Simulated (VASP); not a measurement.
# Si (P6_3/mmc) in VASP: further runs

Si is run at these levels: PBEsol; tasks: single point, relaxation of cell and atoms.

All numbers are computed with VASP 6.6.1; they aren't measurements. Logs are shortened: lines on timing, memory, paths and dates and some standing lists are left out, and cuts for length are marked.

**1. The cell of the first run**

Symmetry: P6_3/mmc, No. 194, hexagonal system. The conventional cell has a = 2.663 Å, b = 2.663 Å, c = 4.551 Å, α = 90.00°, β = 90.00°, γ = 120.00°. Si (site symmetry -6m2) has 12 Si at 2.66 to 2.75 Å within 3.5 Å.

This isn't the form of Si at room conditions, which is diamond.

**2. Single point, PBEsol**

INCAR

```
SYSTEM = Si
ALGO     = Normal         ! electronic algorithm
EDIFF    = 1E-7           ! SCF threshold, eV
ENCUT    = 520            ! plane-wave cutoff, eV
GGA      = PS             ! functional
ISIF     = 2              ! what is computed and relaxed
ISMEAR   = 0              ! smearing method
LASPH    = .TRUE.         ! aspherical terms in the spheres
LCHARG   = .FALSE.        ! write CHGCAR
LREAL    = .FALSE.        ! projectors in reciprocal space
LWAVE    = .FALSE.        ! write WAVECAR
NBANDS   = 11             ! bands
NELM     = 100            ! most SCF steps
PREC     = Accurate       ! precision mode
SIGMA    = 0.1            ! smearing width, eV
```

KPOINTS

```
k-points
0
G
  18 18 10
  0 0 0
```

POSCAR

```
Si
1.0
    2.6630018448      0.0000000000      0.0000000000
   -1.3315009224      2.3062272479      0.0000000000
    0.0000000000      0.0000000000      4.5509867844
Si
2
Direct
    0.3333333333      0.6666666667      0.2500000000
    0.6666666667      0.3333333333      0.7500000000
```

Potentials or basis: VASP PAW PBE potentials, release 64 (Si).

The run is started by

```console
> cat potpaw_PBE.64/Si/POTCAR > POTCAR
> mpirun -np 1 vasp_std > vasp.out
```

OUTCAR:

```text
SYSTEM = Si
   EDIFF = 1E-7
   ENCUT = 520
   GGA = PS
   ISIF = 2
   ISMEAR = 0
   LASPH = .TRUE.
   LREAL = .FALSE.
   NELM = 100
   PREC = Accurate

 ion  position               nearest neighbor table
   1  0.333  0.667  0.250-   2 2.75   2 2.75   2 2.75   2 2.75   2 2.75   2 2.75
   2  0.667  0.333  0.750-   1 2.75   1 2.75   1 2.75   1 2.75   1 2.75   1 2.75

  LATTYP: Found a hexagonal cell.
 ALAT       =     2.6630018448
 C/A-ratio  =     1.7089686938

  Lattice vectors:

 A1 = (   2.6630018448,   0.0000000000,   0.0000000000)
 A2 = (  -1.3315009224,   2.3062272479,   0.0000000000)
 A3 = (   0.0000000000,   0.0000000000,   4.5509867844)

Analysis of symmetry for initial positions (statically):
=====================================================================
 Subroutine PRICEL returns:
 Original cell was already a primitive cell.

 Routine SETGRP: Setting up the symmetry group for a
 hexagonal supercell.

 Subroutine GETGRP returns: Found 24 space group operations
 (whereof 12 operations were pure point group operations)
 out of a pool of 24 trial point group operations.

The static configuration has the point symmetry D_3d.
 The point group associated with its full space group is D_6h.

Analysis of symmetry for dynamics (positions and initial velocities):
=====================================================================
 Subroutine PRICEL returns:
 Original cell was already a primitive cell.

 Routine SETGRP: Setting up the symmetry group for a
 hexagonal supercell.

 Subroutine GETGRP returns: Found 24 space group operations
 (whereof 12 operations were pure point group operations)
 out of a pool of 24 trial point group operations.

The dynamic configuration has the point symmetry D_3d.
 The point group associated with its full space group is D_6h.

 Subroutine INISYM returns: Found 24 space group operations
 (whereof 12 operations are pure point group operations),
 and found     1 'primitive' translations

----------------------------------------------------------------------------------------

                                     Primitive cell

  volume of cell :      27.9498

  direct lattice vectors                    reciprocal lattice vectors
     2.663001845  0.000000000  0.000000000     0.375516075  0.216804307  0.000000000
    -1.331500922  2.306227248  0.000000000     0.000000000  0.433608614  0.000000000
     0.000000000  0.000000000  4.550986784     0.000000000  0.000000000  0.219732565

  length of vectors
     2.663001845  2.663001845  4.550986784     0.433608614  0.433608614  0.219732565

  position of ions in fractional coordinates (direct lattice)
[... 84 lines left out ...]
   NFREE  =      0    steps in history (QN), initial steepest desc. (CG)
   ISIF   =      2    stress and relaxation
   ISYM   =      2    0-nonsym 1-usesym 2-fastsym
   POTIM  = 0.5000    time-step for ionic-motion
   TEBEG  =    0.0;   TEEND  =   0.0 temperature during run
   PSTRESS=    0.0 pullay stress
   NELECT =       8.0000    total number of electrons
   NUPDOWN=      -1.0000    fix difference up-down
   EMIN   =  10.00;   EMAX   =-10.00  energy-range for DOS
   EFERMI =   0.00;   METHOD = LEGACY
   ISMEAR =     0;   SIGMA  =   0.10  broadening in eV -4-tet -1-fermi 0-gaus
   EFERMI_NEDOS =   21; number of points for ismear=-14 and -15
   IALGO  =     38    algorithm
   IMIX   =      4    mixing-type and parameters
     AMIX     =   0.40;   BMIX     =  1.00
     AMIX_MAG =   1.60;   BMIX_MAG =  1.00
  volume/ion in A,a.u.               =      13.97        94.31
  Fermi-wavevector in a.u.,A,eV,Ry     =   1.078893  2.038812 15.837324  1.164010
  Thomas-Fermi vector in A             =   2.214844
   LORBIT       =      0    0 simple, 1 ext, 2 COOP (PROOUT), +10 PAW based schemes
   GGA     = PS    functional components
   LHFCALC =     F    Hartree Fock is set to
   AEXX    =    0.0000 exact exchange contribution
   IVDW    =     0    specifies the selected vdW correction
   LEPSILON=     F    determine dielectric tensor
   LRPA    =     F    only Hartree local field effects (RPA)
 non-spin polarized calculation
 Gauss-broadening in eV      SIGMA  =   0.10
  energy-cutoff  :      520.00
  volume of cell :       27.95
 maximum number of plane-waves:       774
 NGX is ok and might be reduce to    20
   NGX =  9   NGY =  9   NGZ = 17

 number of electron       8.0000001 magnetization

 Free energy of the ion-electron system (eV)
  ---------------------------------------------------
  ext. energy  EPLUGINS =         0.00000000
  ---------------------------------------------------
  free energy    TOTEN  =       -10.75047087 eV

  energy without entropy =      -10.74691983  energy(sigma->0) =      -10.74869535

 E-fermi :  10.5724     XC(G=0): -11.3849

 val. band max:       10.5672135315   @ k =   0.2778  -0.0000   0.4000
 cond. band min:      10.5982916220   @ k =   0.2222   0.1667   0.0000
 fundamental gap:      0.0310780905
 Fermi energy:        10.5724225362

 k-point     1 :       0.0000    0.0000    0.0000
  band No.  band energies     occupation
      1      -4.1974      2.00000
      2       2.2337      2.00000
      3       3.2023      2.00000
      4      19.7704      0.00000
      5      19.7704      0.00000
      6      21.0086      0.00000
      7      21.0086      0.00000
      8      21.0696      0.00000
      9      21.4180      0.00000
     10      24.1659      0.00000
     11      24.7651      0.00000
[... 309 lines left out ...]
 k-point    24 :       0.3889    0.1111    0.0000
  band No.  band energies     occupation
      1       1.3634      2.00000
      2       4.3399      2.00000
      3       7.6868      2.00000
      4       8.4053      2.00000
      5      10.5040      1.66689
      6      11.5462      0.00000
      7      11.6218      0.00000
      8      17.1697      0.00000
      9      18.9436      0.00000
     10      20.0544      0.00000
     11      25.2063      0.00000

 [... further k-points ...]
[... 5 lines left out ...]
  --------------------------------------------------------------------------------------
  -------------------------------------------------------------------------------------
  Total        0.0249737      0.0249737      0.0242802      0.0000000      0.0000000     -0.0000000
  in kB        1.4315739      1.4315739      1.3918216      0.0000000      0.0000000     -0.0000000
  external PRESSURE =       1.4183231 kB  Pullay stress =       0.0000000 kB

 VOLUME and BASIS-vectors are now :
 -----------------------------------------------------------------------------
  energy-cutoff  :      520.00
  volume of cell :       27.95
      direct lattice vectors                 reciprocal lattice vectors
     2.663001845  0.000000000  0.000000000     0.375516075  0.216804307  0.000000000
    -1.331500922  2.306227248  0.000000000     0.000000000  0.433608614  0.000000000
     0.000000000  0.000000000  4.550986784     0.000000000  0.000000000  0.219732565

 POSITION                                       TOTAL-FORCE (eV/Angst)
 -----------------------------------------------------------------------------------
     -0.00000      1.53748      1.13775         0.000000     -0.000000      0.000000
      1.33150      0.76874      3.41324        -0.000000      0.000000      0.000000
 -----------------------------------------------------------------------------------
    total drift:                               -0.000000      0.000000     -0.000000

  FREE ENERGIE OF THE ION-ELECTRON SYSTEM (eV)
  ---------------------------------------------------
  free  energy   TOTEN  =       -10.7504708728 eV

  energy  without entropy=      -10.7469198260  energy(sigma->0) =      -10.74869535
```

Run time: 74 s. Hardware: 1 thread of Intel Xeon 8259CL, shared host; peak memory 0.17 GiB.

What came out:

| Quantity | Value |
| --- | --- |
| Free energy | -10.7505 eV |
| Pressure | 0.1 GPa |
| Band gap on the k mesh | zero (bands 4 and 5 overlap by 12.90 eV) |

Levels at points of the mesh, in eV from the Fermi level:
```csv
k point,band 1,band 2,band 3,band 4,band 5,band 6,band 7,band 8
"(0.00, 0.00, 0.00)",-14.77,-8.34,-7.37,9.20,9.20,10.44,10.44,10.50
"(0.50, 0.00, 0.00)",-8.31,-7.77,-1.99,-1.62,-1.53,-0.09,3.88,6.04
"(0.00, 0.00, 0.50)",-13.03,-13.03,0.45,0.45,10.53,10.53,10.53,10.53
"(0.50, 0.00, 0.50)",-6.63,-6.63,-6.06,-6.06,5.38,5.38,5.73,5.73
```

Caveat: the PAW data sets were made with another functional, which shifts forces and pressure a little.

**3. Relaxation of cell and atoms, PBEsol**

This run uses another cell than the first one, of 13.86 Å³/atom.

INCAR

```
SYSTEM = Si
PREC = Accurate
ENCUT = 600
EDIFF = 1E-6
ISMEAR = 0
SIGMA = 0.1
LREAL = .False.
LASPH = .True.
NELM = 100
ALGO = Normal
ISIF = 3
LWAVE = .False.
LCHARG = .False.
GGA = PS
IBRION = 2
NSW = 100
EDIFFG = -0.005
```

KPOINTS

```
regular mesh
0
Gamma
  18 18 10
  0 0 0
```

POSCAR

```
Si
1.0
    2.6655775094      0.0000000000      0.0000000000
   -1.3327887547      2.3084578389      0.0000000000
    0.0000000000      0.0000000000      4.5062692700
Si
2
Direct
    0.3333333300      0.6666666700      0.2500000000
    0.6666666700      0.3333333300      0.7500000000
```

Potentials or basis: VASP PAW PBE potentials, release 64 (Si).

The run is started by

```console
> cat potpaw_PBE.64/Si/POTCAR > POTCAR
> mpirun -np 1 vasp_std > vasp.out
```

OUTCAR:

```text
SYSTEM = Si
   PREC = Accurate
   ENCUT = 600
   EDIFF = 1E-6
   ISMEAR = 0
   LREAL = .False.
   LASPH = .True.
   NELM = 100
   ISIF = 3
   GGA = PS
   IBRION = 2
   NSW = 100
   EDIFFG = -0.005

 ion  position               nearest neighbor table
   1  0.333  0.667  0.250-   2 2.73   2 2.73   2 2.73   2 2.73   2 2.73   2 2.73
   2  0.667  0.333  0.750-   1 2.73   1 2.73   1 2.73   1 2.73   1 2.73   1 2.73

  LATTYP: Found a hexagonal cell.
 ALAT       =     2.6655775094
 C/A-ratio  =     1.6905414508

  Lattice vectors:

 A1 = (   2.6655775094,   0.0000000000,   0.0000000000)
 A2 = (  -1.3327887547,   2.3084578389,   0.0000000000)
 A3 = (   0.0000000000,   0.0000000000,   4.5062692700)

Analysis of symmetry for initial positions (statically):
[... 326 lines left out ...]
  ---------------------------------------------------
  free energy    TOTEN  =       -10.75036264 eV

  energy without entropy =      -10.74678974  energy(sigma->0) =      -10.74857619

 E-fermi :  10.5539     XC(G=0): -11.3793

 val. band max:       10.5486549382   @ k =   0.2778   0.0000   0.4000
 cond. band min:      10.5775340903   @ k =   0.2222   0.1667   0.0000
 fundamental gap:      0.0288791521
 Fermi energy:        10.5538744014

 k-point     1 :       0.0000    0.0000    0.0000
  band No.  band energies     occupation
      1      -4.2030      2.00000
      2       2.2233      2.00000
      3       3.1940      2.00000
      4      19.7350      0.00000
      5      19.7350      0.00000
      6      20.9773      0.00000
      7      20.9773      0.00000
      8      21.0432      0.00000
[... 243 lines left out ...]
 k-point    24 :       0.3889    0.1111    0.0000
  band No.  band energies     occupation
      1       1.3516      2.00000
      2       4.3257      2.00000
      3       7.6705      2.00000
      4       8.3908      2.00000
      5      10.4854      1.66687
      6      11.5220      0.00000
      7      11.6050      0.00000
      8      17.1421      0.00000

 [... further k-points ...]
[... 5 lines left out ...]
  --------------------------------------------------------------------------------------
  -------------------------------------------------------------------------------------
  Total       -0.0000344     -0.0000344      0.0055980      0.0000000      0.0000000      0.0000000
  in kB       -0.0019687     -0.0019687      0.3204556      0.0000000      0.0000000      0.0000000
  external PRESSURE =       0.1055061 kB  Pullay stress =       0.0000000 kB
[... 17 lines left out ...]
  FREE ENERGIE OF THE ION-ELECTRON SYSTEM (eV)
  ---------------------------------------------------
  free  energy   TOTEN  =       -10.7503626432 eV

  energy  without entropy=      -10.7467897372  energy(sigma->0) =      -10.74857619

 reached required accuracy - stopping structural energy minimisation
```

CONTCAR:

```text
Si
   1.00000000000000
     2.6644608402309355    0.0000000000000000   -0.0000000000000000
    -1.3322304201154678    2.3074907750319631    0.0000000000000000
     0.0000000000000000    0.0000000000000000    4.5522758371221288
  Si
     2
Direct
     0.3333333300000021    0.6666666699999979    0.2500000000000000
     0.6666666699999979    0.3333333300000021    0.7500000000000000

  0.00000000E+00  0.00000000E+00  0.00000000E+00
  0.00000000E+00  0.00000000E+00  0.00000000E+00
```

Wall time 2.2 min (1 thread of Intel Xeon 8259CL, shared host); peak memory 0.18 GiB.

Results:

* Free energy: -10.7504 eV
* Relaxed volume: 13.99 Å³/atom
* Relaxed cell: a = 2.664 Å, b = 2.664 Å, c = 4.552 Å, α = 90.00°, β = 90.00°, γ = 120.00°
* Space group after relaxing (to 0.1 Å): P6_3/mmc (No. 194)
* Energy gained by relaxing: 0.7 meV/atom
* Ionic steps: 5
* Pressure after relaxing: 0.0 GPa
* Band gap on the k mesh: zero (bands 4 and 5 overlap by 12.88 eV)

Step by step:
```tsv
step	energy change (eV)	largest force (eV/Å)	pressure (GPa)	volume (Å³)
1	0.0000	0.0000	0.87	27.73
2	-0.0011	0.0000	-0.15	28.03
3	-0.0011	0.0000	-0.19	28.04
4	-0.0013	0.0000	-0.07	28.01
5	-0.0014	0.0000	0.01	27.99
```

Final structure:
```
Si
1.0
     2.66446    0.00000    0.00000
    -1.33223    2.30749    0.00000
     0.00000    0.00000    4.55228
Si
2
Direct
  0.33333 0.66667 0.25000
  0.66667 0.33333 0.75000
```

Caveat: the PAW data sets were made with another functional, which shifts forces and pressure a little.
